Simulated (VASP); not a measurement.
**NdFeGe under changes of volume**

One of the cells (21.480 Å³/atom); the others are scaled copies at fixed shape and fractional positions:

```xyz
3
Lattice="4.2336 0.0000 0.0000 -2.1168 3.6664 0.0000 0.0000 0.0000 4.1516" Properties=species:S:1:pos:R:3 pbc="T T T"
Nd    2.1168    1.2221    0.0000
Ge    0.0000    2.4442    2.0758
Fe    0.0000    0.0000    2.0758
```

The cell comes from a database or a generator and needn't be the stable form of this composition.

```yaml
Program: VASP 6.6.1
Functional: PBE
Potentials_or_basis: VASP PAW PBE potentials, release 64 (Nd, Ge_d, Fe)
Cutoff: 520 eV
k_mesh: 7 × 7 × 7
Occupations: fermi-dirac, width 0.05 eV
Spin: collinear spin, ferromagnetic start
Starting_moments: "[3.0, 0.0, 3.0] μB"
```

```tsv
volume (Å³/atom)	energy over the lowest point (meV/atom)	pressure (GPa)	moment (μB per cell)
19.795	22.90	0.6	3.84
20.216	1.09	1.2	4.97
20.638	0.00	-0.3	5.07
21.480	8.68	-2.7	5.27
21.901	?	?	?
22.322	28.37	-4.5	5.48
```

Question: What does the run at 21.901 Å³/atom give?

Answer: Energy over the lowest point 17.36 meV/atom; pressure -3.7 GPa; moment 5.38 μB per cell.

The energies don't lie on one smooth curve, so no fit is given. The run at 19.795 Å³/atom lies farthest off; its moment of 3.84 μB against 4.97 to 5.48 μB shows that it ended in another magnetic state.

Energies are extrapolated to zero smearing.

Caveats: the magnetic or orbital state may not be the lowest; without U or exact exchange the f levels are misplaced, which can close gaps and shift moments and volumes.

Run times: 6 timed runs behind this (PBE equation of state; inputs of 3 atoms) took 94 s to 2.6 min of wall time each (median 2.1 min), on one MPI rank of Intel Xeon 6975P-C (Granite Rapids). Launch command: `mpirun -np 1 vasp_std > vasp.out`. The hosts were shared with other jobs.
